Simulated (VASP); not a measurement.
# Which magnetic order does VSi2 take?

Aim: compare collinear orders of VSi2. The start is a cell from a database of measured crystal structures.

Program: VASP 6.6.1. Level of theory: PBEsol, DFT+U (V d 3 eV), spin-polarised, from parallel moments; plane waves and PAW (V, Si), in the first sound run; inputs show where later runs differ. Results are calculated unless marked as measured.

### 1. The structure

It takes space group P6_422 (No. 181, hexagonal). Conventional cell: a = 4.573 Å, b = 4.573 Å, c = 6.374 Å, α = 90.00°, β = 90.00°, γ = 120.00°. V has 10 Si at 2.51 to 2.67 Å nearest. Nearest to V lie 10 Si at 2.51 to 2.67 Å. Nearest to Si lie 5 Si at 2.48 to 2.67 Å and 5 V at 2.51 to 2.67 Å. Nearest to Si lie 5 Si at 2.48 to 2.67 Å and 5 V at 2.51 to 2.67 Å. Farther neighbours are not listed.

### 2. Magnetic order, start order fm, signs ++++++

Each run starts from other signs of the moments at the same geometry and cutoff; gentle mixing helps it keep them. Any wave vector in a name is a fraction of the reciprocal vectors of the first cell as typed.

INCAR

```
SYSTEM = VSi2
PREC = Normal
ENCUT = 350
EDIFF = 1E-06
NELM = 150
ISMEAR = 0
SIGMA = 0.05
LREAL = Auto
ALGO = Normal
GGA = PS
NBANDS = 63
ISPIN = 2
MAGMOM = 2 2 2 2 2 2 0 0 0 0 0 0 0 0 0 0 0 0
LDAU = .TRUE.
LDAUTYPE = 2
LDAUL = 2 -1
LDAUU = 3 0
LDAUJ = 0 0
LDAUPRINT = 1
LASPH = .TRUE.
LMAXMIX = 4
LORBIT = 11
LWAVE = .FALSE.
LCHARG = .TRUE.
KPAR = 2
AMIX = 0.2
BMIX = 1E-04
AMIX_MAG = 0.8
BMIX_MAG = 1E-04
```

POSCAR

```
VSi2
1.0
    9.1452000000      0.0000000000      0.0000000000
   -2.2863000000      3.9599877613      0.0000000000
    0.0000000000      0.0000000000      6.3744000000
V Si
6 12
Direct
    0.0000000000      0.5000000000      0.3333333333
    0.5000000000      0.5000000000      0.3333333333
    0.2500000000      0.5000000000      0.6666666667
    0.7500000000      0.5000000000      0.6666666667
    0.2500000000      0.0000000000      0.0000000000
    0.7500000000      0.0000000000      0.0000000000
    0.1626000000      0.1626000000      0.3333333333
    0.6626000000      0.1626000000      0.3333333333
    0.0813000000      0.8374000000      0.6666666667
    0.5813000000      0.8374000000      0.6666666667
    0.4187000000      0.6748000000      0.0000000000
    0.9187000000      0.6748000000      0.0000000000
    0.3374000000      0.8374000000      0.3333333333
    0.8374000000      0.8374000000      0.3333333333
    0.4187000000      0.1626000000      0.6666666667
    0.9187000000      0.1626000000      0.6666666667
    0.0813000000      0.3252000000      0.0000000000
    0.5813000000      0.3252000000      0.0000000000
```

KPOINTS

```
Automatic mesh
0
Gamma
4 4 3
0 0 0
```

The projector-augmented-wave data sets are V and Si (PBE family, release 64).

Launch:

```
mpirun -np 2 vasp_std
```

The log of the run:

```text
[banner, memory and clock lines left out]
running    2 mpi-ranks, on    1 nodes
 distrk:  each k-point on    1 cores,    2 groups
 distr:  one band on    1 cores,    1 groups

 POSCAR found type information on POSCAR V Si
 POSCAR found :  2 types and      18 ions
|                                                                             |
|               ----> ADVICE to this user running VASP <----                  |
|                                                                             |
|     You enforced a specific xc type in the INCAR file but a different       |
|     [... a line on the potential file left out ...]
|     I HOPE YOU KNOW WHAT YOU ARE DOING!                                     |
|                                                                             |

 LDA part: xc-table for (Slater+PW92), standard interpolation
 POSCAR, INCAR and KPOINTS ok, starting setup
 FFT: planning ... GRIDC
 FFT: planning ... GRID_SOFT
 FFT: planning ... GRID
 WAVECAR not read
 entering main loop
       N       E                     dE             d eps       ncg     rms          rms(c)
DAV:   1     0.456566530906E+03    0.45657E+03   -0.19818E+04  4536   0.885E+02
DAV:   2    -0.542330814256E+02   -0.51080E+03   -0.48120E+03  4536   0.271E+02
DAV:   3    -0.126711234901E+03   -0.72478E+02   -0.66586E+02  6542   0.950E+01
DAV:   4    -0.131114352190E+03   -0.44031E+01   -0.43003E+01  7600   0.306E+01
DAV:   5    -0.131223709899E+03   -0.10936E+00   -0.10872E+00  7496   0.504E+00    0.454E+01
DAV:   6    -0.116888180851E+03    0.14336E+02   -0.66968E+01  7274   0.512E+01    0.137E+01
DAV:   7    -0.116732573814E+03    0.15561E+00   -0.41066E+00  7328   0.104E+01    0.122E+01
DAV:   8    -0.116126723223E+03    0.60585E+00   -0.30122E+00  6936   0.107E+01    0.398E+00
DAV:   9    -0.116083770979E+03    0.42952E-01   -0.58862E-01  7201   0.801E+00    0.232E+00
DAV:  10    -0.116063063326E+03    0.20708E-01   -0.29296E-01  6921   0.463E+00    0.126E+00
DAV:  11    -0.116058314663E+03    0.47487E-02   -0.24008E-02  6800   0.112E+00    0.775E-01
DAV:  12    -0.116058580281E+03   -0.26562E-03   -0.85677E-03  6488   0.353E-01    0.462E-01
DAV:  13    -0.116060176690E+03   -0.15964E-02   -0.50943E-03  6120   0.490E-01    0.319E-01
DAV:  14    -0.116061017985E+03   -0.84130E-03   -0.13726E-03  6664   0.197E-01    0.122E-01
DAV:  15    -0.116061106414E+03   -0.88429E-04   -0.42341E-04  6360   0.128E-01    0.800E-02
DAV:  16    -0.116061131525E+03   -0.25111E-04   -0.24614E-04  7048   0.105E-01    0.339E-02
DAV:  17    -0.116061122950E+03    0.85747E-05   -0.40700E-05  6792   0.438E-02    0.165E-02
DAV:  18    -0.116061132236E+03   -0.92854E-05   -0.10686E-05  6864   0.171E-02    0.115E-02
DAV:  19    -0.116061134376E+03   -0.21407E-05   -0.38910E-06  5200   0.107E-02    0.762E-03
DAV:  20    -0.116061138269E+03   -0.38933E-05   -0.55171E-06  5816   0.126E-02    0.466E-03
DAV:  21    -0.116061139598E+03   -0.13285E-05   -0.31194E-06  4163   0.948E-03    0.407E-03
DAV:  22    -0.116061140568E+03   -0.97014E-06   -0.66431E-07  3302   0.584E-03
   1 F= -.11606114E+03 E0= -.11605862E+03  d E =-.503189E-02  mag=     3.3629
```

The job ended after 5.1 min (2 MPI ranks of AMD EPYC 7R43, shared host; peak memory 0.59 GiB).

The logs omit lines about the potential files and the build; timing stands in the text.

Parts of OUTCAR (step 2):

```text
ion  position               nearest neighbor table
   1  0.000  0.500  0.333-  12 2.51  17 2.51  16 2.51   9 2.51   7 2.62  14 2.62  14 2.62   7 2.62
                             8 2.67  13 2.67   6 3.12   5 3.12   4 3.12   3 3.12
   2  0.500  0.500  0.333-  11 2.51  18 2.51  15 2.51  10 2.51   8 2.62  13 2.62  13 2.62   8 2.62
                            14 2.67   7 2.67   5 3.12   6 3.12   4 3.12   3 3.12
   3  0.250  0.500  0.667-  11 2.51  17 2.51  13 2.51   7 2.51  15 2.62   9 2.62  10 2.62  16 2.62
                            15 2.67   9 2.67   5 3.12   5 3.12   2 3.12   1 3.12
   4  0.750  0.500  0.667-  12 2.51  18 2.51  14 2.51   8 2.51  16 2.62  10 2.62   9 2.62  15 2.62
                            10 2.67  16 2.67   6 3.12   6 3.12   2 3.12   1 3.12
   5  0.250  0.000  0.000-   7 2.51   9 2.51  13 2.51  15 2.51  12 2.62  18 2.62  17 2.62  11 2.62
                            11 2.67  17 2.67   3 3.12   1 3.12   3 3.12   2 3.12
   6  0.750  0.000  0.000-   8 2.51  10 2.51  14 2.51  16 2.51  11 2.62  17 2.62  12 2.62  18 2.62
                            12 2.67  18 2.67   4 3.12   2 3.12   4 3.12   1 3.12
   7  0.163  0.163  0.333-  17 2.48   9 2.48   5 2.51   3 2.51  14 2.58   1 2.62   1 2.62   2 2.67
                            13 2.67  13 2.67  12 3.08  16 3.08
   8  0.663  0.163  0.333-  18 2.48  10 2.48   6 2.51   4 2.51  13 2.58   2 2.62   2 2.62   1 2.67
                            14 2.67  14 2.67  11 3.08  15 3.08
   9  0.081  0.837  0.667-  12 2.48   7 2.48   5 2.51   1 2.51  16 2.58   3 2.62   4 2.62   3 2.67
                            16 2.67  15 2.67  17 3.08  14 3.08
  10  0.581  0.837  0.667-  11 2.48   8 2.48   6 2.51   2 2.51  15 2.58   4 2.62   3 2.62   4 2.67
                            15 2.67  16 2.67  18 3.08  13 3.08
  11  0.419  0.675  0.000-  10 2.48  13 2.48   2 2.51   3 2.51  18 2.58   6 2.62   5 2.62   5 2.67
                            18 2.67  17 2.67   8 3.08  15 3.08
  12  0.919  0.675  0.000-   9 2.48  14 2.48   1 2.51   4 2.51  17 2.58   5 2.62   6 2.62   6 2.67
                            17 2.67  18 2.67   7 3.08  16 3.08
  13  0.337  0.837  0.333-  11 2.48  15 2.48   5 2.51   3 2.51   8 2.58   2 2.62   2 2.62   1 2.67
                             7 2.67   7 2.67  18 3.08  10 3.08
  14  0.837  0.837  0.333-  12 2.48  16 2.48   6 2.51   4 2.51   7 2.58   1 2.62   1 2.62   2 2.67
                             8 2.67   8 2.67  17 3.08   9 3.08
  15  0.419  0.163  0.667-  18 2.48  13 2.48   5 2.51   2 2.51  10 2.58   3 2.62   4 2.62   3 2.67
                            10 2.67   9 2.67  11 3.08   8 3.08
  16  0.919  0.163  0.667-  17 2.48  14 2.48   6 2.51   1 2.51   9 2.58   4 2.62   3 2.62   4 2.67
                             9 2.67  10 2.67  12 3.08   7 3.08
  17  0.081  0.325  0.000-  16 2.48   7 2.48   1 2.51   3 2.51  12 2.58   6 2.62   5 2.62   5 2.67
                            12 2.67  11 2.67  14 3.08   9 3.08
  18  0.581  0.325  0.000-  15 2.48   8 2.48   2 2.51   4 2.51  11 2.58   5 2.62   6 2.62   6 2.67
                            11 2.67  12 2.67  13 3.08  10 3.08

  LATTYP: Found a simple orthorhombic cell.
 ALAT       =     4.5726000000
 B/A-ratio  =     1.3940427766
 C/A-ratio  =     1.7320508076

 Subroutine GETGRP returns: Found  4 space group operations
 (whereof  2 operations were pure point group operations)

The static configuration has the point symmetry C_2 .
 The point group associated with its full space group is D_2 .

 Found     18 irreducible k-points:

   k-points           NKPTS =     18   k-points in BZ     NKDIM =     18   number of bands    NBANDS=     63

   dimension x,y,z NGX =    42 NGY =   24 NGZ =   30
   dimension x,y,z NGXF=    84 NGYF=   48 NGZF=   60

   ENCUT  =  350.0 eV  25.72 Ry    5.07 a.u.  13.95  6.98  9.72*2*pi/ulx,y,z

   NELECT =      78.0000    total number of electrons

 k-points in reciprocal lattice and weights: Automatic mesh
   0.00000000  0.00000000  0.00000000       0.021
   0.25000000  0.00000000  0.00000000       0.042
   0.50000000  0.00000000  0.00000000       0.021
   0.00000000  0.25000000  0.00000000       0.083
   0.25000000  0.25000000  0.00000000       0.042
  -0.25000000  0.25000000  0.00000000       0.042
   0.00000000  0.50000000  0.00000000       0.021
   0.25000000  0.50000000  0.00000000       0.042
   0.50000000  0.50000000  0.00000000       0.021
[...]
0.25000000  0.50000000  0.33333333       0.083
   0.50000000  0.50000000  0.33333333       0.042

atom =   1  type =  1  l = 2

 onsite density matrix

spin component  1

  0.4453 -0.0000 -0.0570 -0.0000  0.0027
 -0.0000  0.4873  0.0000 -0.0914 -0.0000
 -0.0570  0.0000  0.4538 -0.0000 -0.0329
 -0.0000 -0.0914 -0.0000  0.3817 -0.0000
  0.0027 -0.0000 -0.0329 -0.0000  0.4423

spin component  2

  0.3098 -0.0000  0.0300  0.0000 -0.0004
 -0.0000  0.3150  0.0000 -0.0004  0.0000
  0.0300  0.0000  0.2903 -0.0000  0.0173
  0.0000 -0.0004 -0.0000  0.3145  0.0000
 -0.0004  0.0000  0.0173  0.0000  0.3102

 occupancies and eigenvectors

  o =  0.2640  v =  0.0000  0.0000  0.0000  0.0000  0.0000 -0.5237 -0.0000  0.7964 -0.0000 -0.3024      0.0000  0.0000  0.0000  0.0000  0.0000  0.0000  0.0000  0.0000  0.0000  0.0000
  o =  0.3104  v =  0.0000  0.0000  0.0000  0.0000  0.0000  0.5000 -0.0000 -0.0000 -0.0000 -0.8660      0.0000  0.0000  0.0000  0.0000  0.0000  0.0000  0.0000  0.0000  0.0000  0.0000
  o =  0.3142  v =  0.0000  0.0000  0.0000  0.0000  0.0000 -0.0000 -0.5000 -0.0000 -0.8660  0.0000      0.0000  0.0000  0.0000  0.0000  0.0000  0.0000  0.0000  0.0000  0.0000  0.0000
  o =  0.3152  v =  0.0000  0.0000  0.0000  0.0000  0.0000  0.0000  0.8660  0.0000 -0.5000 -0.0000      0.0000  0.0000  0.0000  0.0000  0.0000  0.0000  0.0000  0.0000  0.0000  0.0000
  o =  0.3289  v =  0.0000  0.5000  0.0000  0.8660  0.0000  0.0000  0.0000  0.0000  0.0000  0.0000      0.0000  0.0000  0.0000  0.0000  0.0000  0.0000  0.0000  0.0000  0.0000  0.0000
  o =  0.3359  v =  0.0000  0.0000  0.0000  0.0000  0.0000 -0.6897 -0.0000 -0.6048  0.0000 -0.3982      0.0000  0.0000  0.0000  0.0000  0.0000  0.0000  0.0000  0.0000  0.0000  0.0000
  o =  0.3844  v = -0.6282  0.0000 -0.6884  0.0000 -0.3627  0.0000  0.0000  0.0000  0.0000  0.0000      0.0000  0.0000  0.0000  0.0000  0.0000  0.0000  0.0000  0.0000  0.0000  0.0000
  o =  0.4407  v =  0.5000 -0.0000  0.0000  0.0000 -0.8660  0.0000  0.0000  0.0000  0.0000  0.0000      0.0000  0.0000  0.0000  0.0000  0.0000  0.0000  0.0000  0.0000  0.0000  0.0000
  o =  0.5163  v = -0.5962 -0.0000  0.7253  0.0000 -0.3442  0.0000  0.0000  0.0000  0.0000  0.0000      0.0000  0.0000  0.0000  0.0000  0.0000  0.0000  0.0000  0.0000  0.0000  0.0000
[...]
o =  0.5010  v = -0.1989 -0.0000  0.6788 -0.0000  0.7069  0.0000  0.0000  0.0000  0.0000  0.0000      0.0000  0.0000  0.0000  0.0000  0.0000  0.0000  0.0000  0.0000  0.0000  0.0000
  o =  0.5413  v =  0.0000 -0.0025 -0.0000 -1.0000 -0.0000  0.0000  0.0000  0.0000  0.0000  0.0000      0.0000  0.0000  0.0000  0.0000  0.0000  0.0000  0.0000  0.0000  0.0000  0.0000

 average (electrostatic) potential at core
       1 -35.8426       2 -35.8426       3 -35.8504       4 -35.8504       5 -35.8504
       6 -35.8504       7 -79.2296       8 -79.2296       9 -79.2350      10 -79.2350
      11 -79.2350      12 -79.2350      13 -79.2296      14 -79.2296      15 -79.2350
      16 -79.2350      17 -79.2350      18 -79.2350

 E-fermi :   9.8945

 spin component 1
 k-point     1 :       0.0000    0.0000    0.0000
  band No.  band energies     occupation
    ...
     38       9.1104      1.00000
     39       9.3330      1.00000
     40       9.5590      1.00000
     41       9.8375      0.94648
     42       9.8901      0.54986
     43      10.9440      0.00000
     44      11.1764      0.00000
     45      11.1846      0.00000
     46      11.8959      0.00000
     47      12.0095      0.00000
    ...

 k-point     2 :       0.2500    0.0000    0.0000
  band No.  band energies     occupation
    ...
     38       8.9955      1.00000
     39       9.2386      1.00000
     40       9.3138      1.00000
     41       9.5855      1.00000
     42       9.7967      0.99718
     43      11.0338      0.00000
     44      11.2070      0.00000
     45      11.3125      0.00000
     46      11.6421      0.00000
     47      11.6921      0.00000
    ...

 k-point     3 :       0.5000    0.0000    0.0000
  band No.  band energies     occupation
    ...
     38       8.5349      1.00000
     39       8.7462      1.00000
     40       8.7462      1.00000
     41       9.6208      1.00000
     42       9.6208      1.00000
     43      11.3072      0.00000
     44      11.3072      0.00000
     45      11.3407      0.00000
     46      11.3407      0.00000
     47      11.4752      0.00000
    ...

 k-point     4 :       0.0000    0.2500    0.0000
  band No.  band energies     occupation
    ...
     38       8.9164      1.00000
     39       9.3362      1.00000
     40       9.6318      1.00000
     41       9.6479      1.00000
     42       9.6858      1.00000
     43      11.0983      0.00000
     44      11.2936      0.00000
     45      11.3059      0.00000
     46      11.3064      0.00000
     47      11.3307      0.00000
    ...

 k-point     5 :       0.2500    0.2500    0.0000
  band No.  band energies     occupation
    ...
     38       8.9791      1.00000
     39       9.2416      1.00000
     40       9.2416      1.00000
     41       9.5567      1.00000
     42       9.5567      1.00000
     43      11.1272      0.00000
     44      11.1272      0.00000
     45      11.2303      0.00000
     46      11.2303      0.00000
     47      11.3540      0.00000
    ...

 k-point     6 :      -0.2500    0.2500    0.0000
  band No.  band energies     occupation
    ...
     38       8.7359      1.00000
     39       9.5394      1.00000
     40       9.6766      1.00000
     41       9.6973      1.00000
     42       9.7870      0.99882
     43      11.1504      0.00000
     44      11.2222      0.00000
     45      11.3919      0.00000
     46      11.3978      0.00000
     47      11.4254      0.00000
    ...

  Total       -2.7486698     -2.6868743     -0.4216668     -0.0535165      0.0000000      0.0000000
  in kB      -19.0768555    -18.6479702     -2.9265342     -0.3714256      0.0000000      0.0000000
  external PRESSURE =     -13.5504533 kB  Pullay stress =       0.0000000 kB

  energy-cutoff  :      350.00
  volume of cell :      230.85
      direct lattice vectors                 reciprocal lattice vectors
     9.145200000  0.000000000  0.000000000     0.109346980  0.063131508  0.000000000
    -2.286300000  3.959987761  0.000000000     0.000000000  0.252526033  0.000000000
     0.000000000  0.000000000  6.374400000     0.000000000  0.000000000  0.156877510

 POSITION                                       TOTAL-FORCE (eV/Angst)
 -----------------------------------------------------------------------------------
     -1.14315      1.97999      2.12480        -0.000000     -0.000000     -0.000000
      3.42945      1.97999      2.12480        -0.000000     -0.000000     -0.000000
      1.14315      1.97999      4.24960        -0.000000     -0.000000      0.046466
      5.71575      1.97999      4.24960        -0.000000     -0.000000      0.046466
      2.28630      0.00000      0.00000        -0.000000     -0.000000     -0.046466
      6.85890      0.00000      0.00000        -0.000000     -0.000000     -0.046466
      1.11526      0.64389      2.12480         0.076779      0.044328     -0.000000
      5.68786      0.64389      2.12480         0.076779      0.044328     -0.000000
     -1.17104      3.31609      4.24960         0.085348     -0.049984      0.000690
      3.40156      3.31609      4.24960         0.085348     -0.049984      0.000690
      2.28630      2.67220      0.00000         0.000614     -0.098905     -0.000690
      6.85890      2.67220      0.00000         0.000614     -0.098905     -0.000690
      1.17104      3.31609      2.12480        -0.076779     -0.044328     -0.000000
      5.74364      3.31609      2.12480        -0.076779     -0.044328     -0.000000
      3.45734      0.64389      4.24960        -0.085348      0.049984      0.000690
      8.02994      0.64389      4.24960        -0.085348      0.049984      0.000690
     -0.00000      1.28779      0.00000        -0.000614      0.098905     -0.000690
      4.57260      1.28779      0.00000        -0.000614      0.098905     -0.000690
 -----------------------------------------------------------------------------------
    total drift:                                0.000000      0.000000      0.000003

  FREE ENERGIE OF THE ION-ELECTRON SYSTEM (eV)
  ---------------------------------------------------
  free  energy   TOTEN  =      -116.0611405681 eV

  energy  without entropy=     -116.0561086758  energy(sigma->0) =     -116.05862462

 total charge
# of ion       s       p       d       tot
------------------------------------------
    1        0.442   0.732   3.705   4.879
    2        0.442   0.732   3.705   4.879
    3        0.442   0.732   3.704   4.879
    4        0.442   0.732   3.704   4.879
    5        0.442   0.732   3.704   4.879
    6        0.442   0.732   3.704   4.879
    7        0.755   0.886   0.000   1.642
    8        0.755   0.886   0.000   1.642
    9        0.756   0.886   0.000   1.642
   10        0.756   0.886   0.000   1.642
   11        0.756   0.886   0.000   1.642
   12        0.756   0.886   0.000   1.642
   13        0.755   0.886   0.000   1.642
   14        0.755   0.886   0.000   1.642
   15        0.756   0.886   0.000   1.642
   16        0.756   0.886   0.000   1.642
   17        0.756   0.886   0.000   1.642
   18        0.756   0.886   0.000   1.642
--------------------------------------------------
tot         11.719  15.029  22.226  48.975

 magnetization (x)
# of ion       s       p       d       tot
------------------------------------------
    1        0.002   0.002   0.668   0.672
    2        0.002   0.002   0.668   0.672
    3        0.002   0.003   0.669   0.674
    4        0.002   0.003   0.669   0.674
    5        0.002   0.003   0.669   0.674
    6        0.002   0.003   0.669   0.674
    7       -0.013  -0.025   0.000  -0.038
    8       -0.013  -0.025   0.000  -0.038
    9       -0.013  -0.024   0.000  -0.037
   10       -0.013  -0.024   0.000  -0.037
   11       -0.013  -0.024   0.000  -0.037
   12       -0.013  -0.024   0.000  -0.037
   13       -0.013  -0.025   0.000  -0.038
   14       -0.013  -0.025   0.000  -0.038
   15       -0.013  -0.024   0.000  -0.037
   16       -0.013  -0.024   0.000  -0.037
   17       -0.013  -0.024   0.000  -0.037
   18       -0.013  -0.024   0.000  -0.037
--------------------------------------------------
tot         -0.148  -0.275   4.011   3.588

[... 6 further parts left out ...]
```

The magnetic state follows from one typed start and may not be the lowest. The k-mesh is coarse for a metal. A U on the itinerant d states of such a compound is hard to justify; it moves the bands at the Fermi level and favours large moments. The PAW data sets were made with PBE, which is usual practice but a small mismatch for other functionals. The data set V keeps the semicore shell frozen, which is cheaper and a little less accurate.

Numbers from this step:

* electronic cycles: 22
* electrons: 78
* free energy (TOTEN): -116.0611 eV
* energy at zero smearing: -116.0586 eV
* Fermi energy: 9.895 eV
* moment of the cell, from the last line of the log: 3.363 μB
* metallic: yes

Spin moment in the PAW sphere by atom:

| atom | spin moment in the PAW sphere (μB) |
| --- | --- |
| V1 | 0.672 |
| V2 | 0.672 |
| V3 | 0.674 |
| V4 | 0.674 |
| V5 | 0.674 |
| V6 | 0.674 |
| Si7 | -0.038 |
| Si8 | -0.038 |
| Si9 | -0.037 |
| Si10 | -0.037 |
| Si11 | -0.037 |
| Si12 | -0.037 |
| Si13 | -0.038 |
| Si14 | -0.038 |
| Si15 | -0.037 |
| Si16 | -0.037 |
| Si17 | -0.037 |
| Si18 | -0.037 |

(Part 1 of 4 ends here.)

[Lines on the potential files, build, host, timing and source positions are cut from VASP's logs without a mark.]

[Logs are printed without paths, hosts, clocks, repeated set-up lines and the standing remarks that a program may print on its own settings, such as how far it seeks lower states.]

[Hosts, paths, dates, database ids (printed as entryN), source tags and the programs' standing remarks are cut or masked in the printed files.]

[Runs that stopped without an error message from VASP are left out.]

[In band tables of VASP the shares of atoms and orbitals are scaled to a sum of 1 inside the atoms' spheres.]
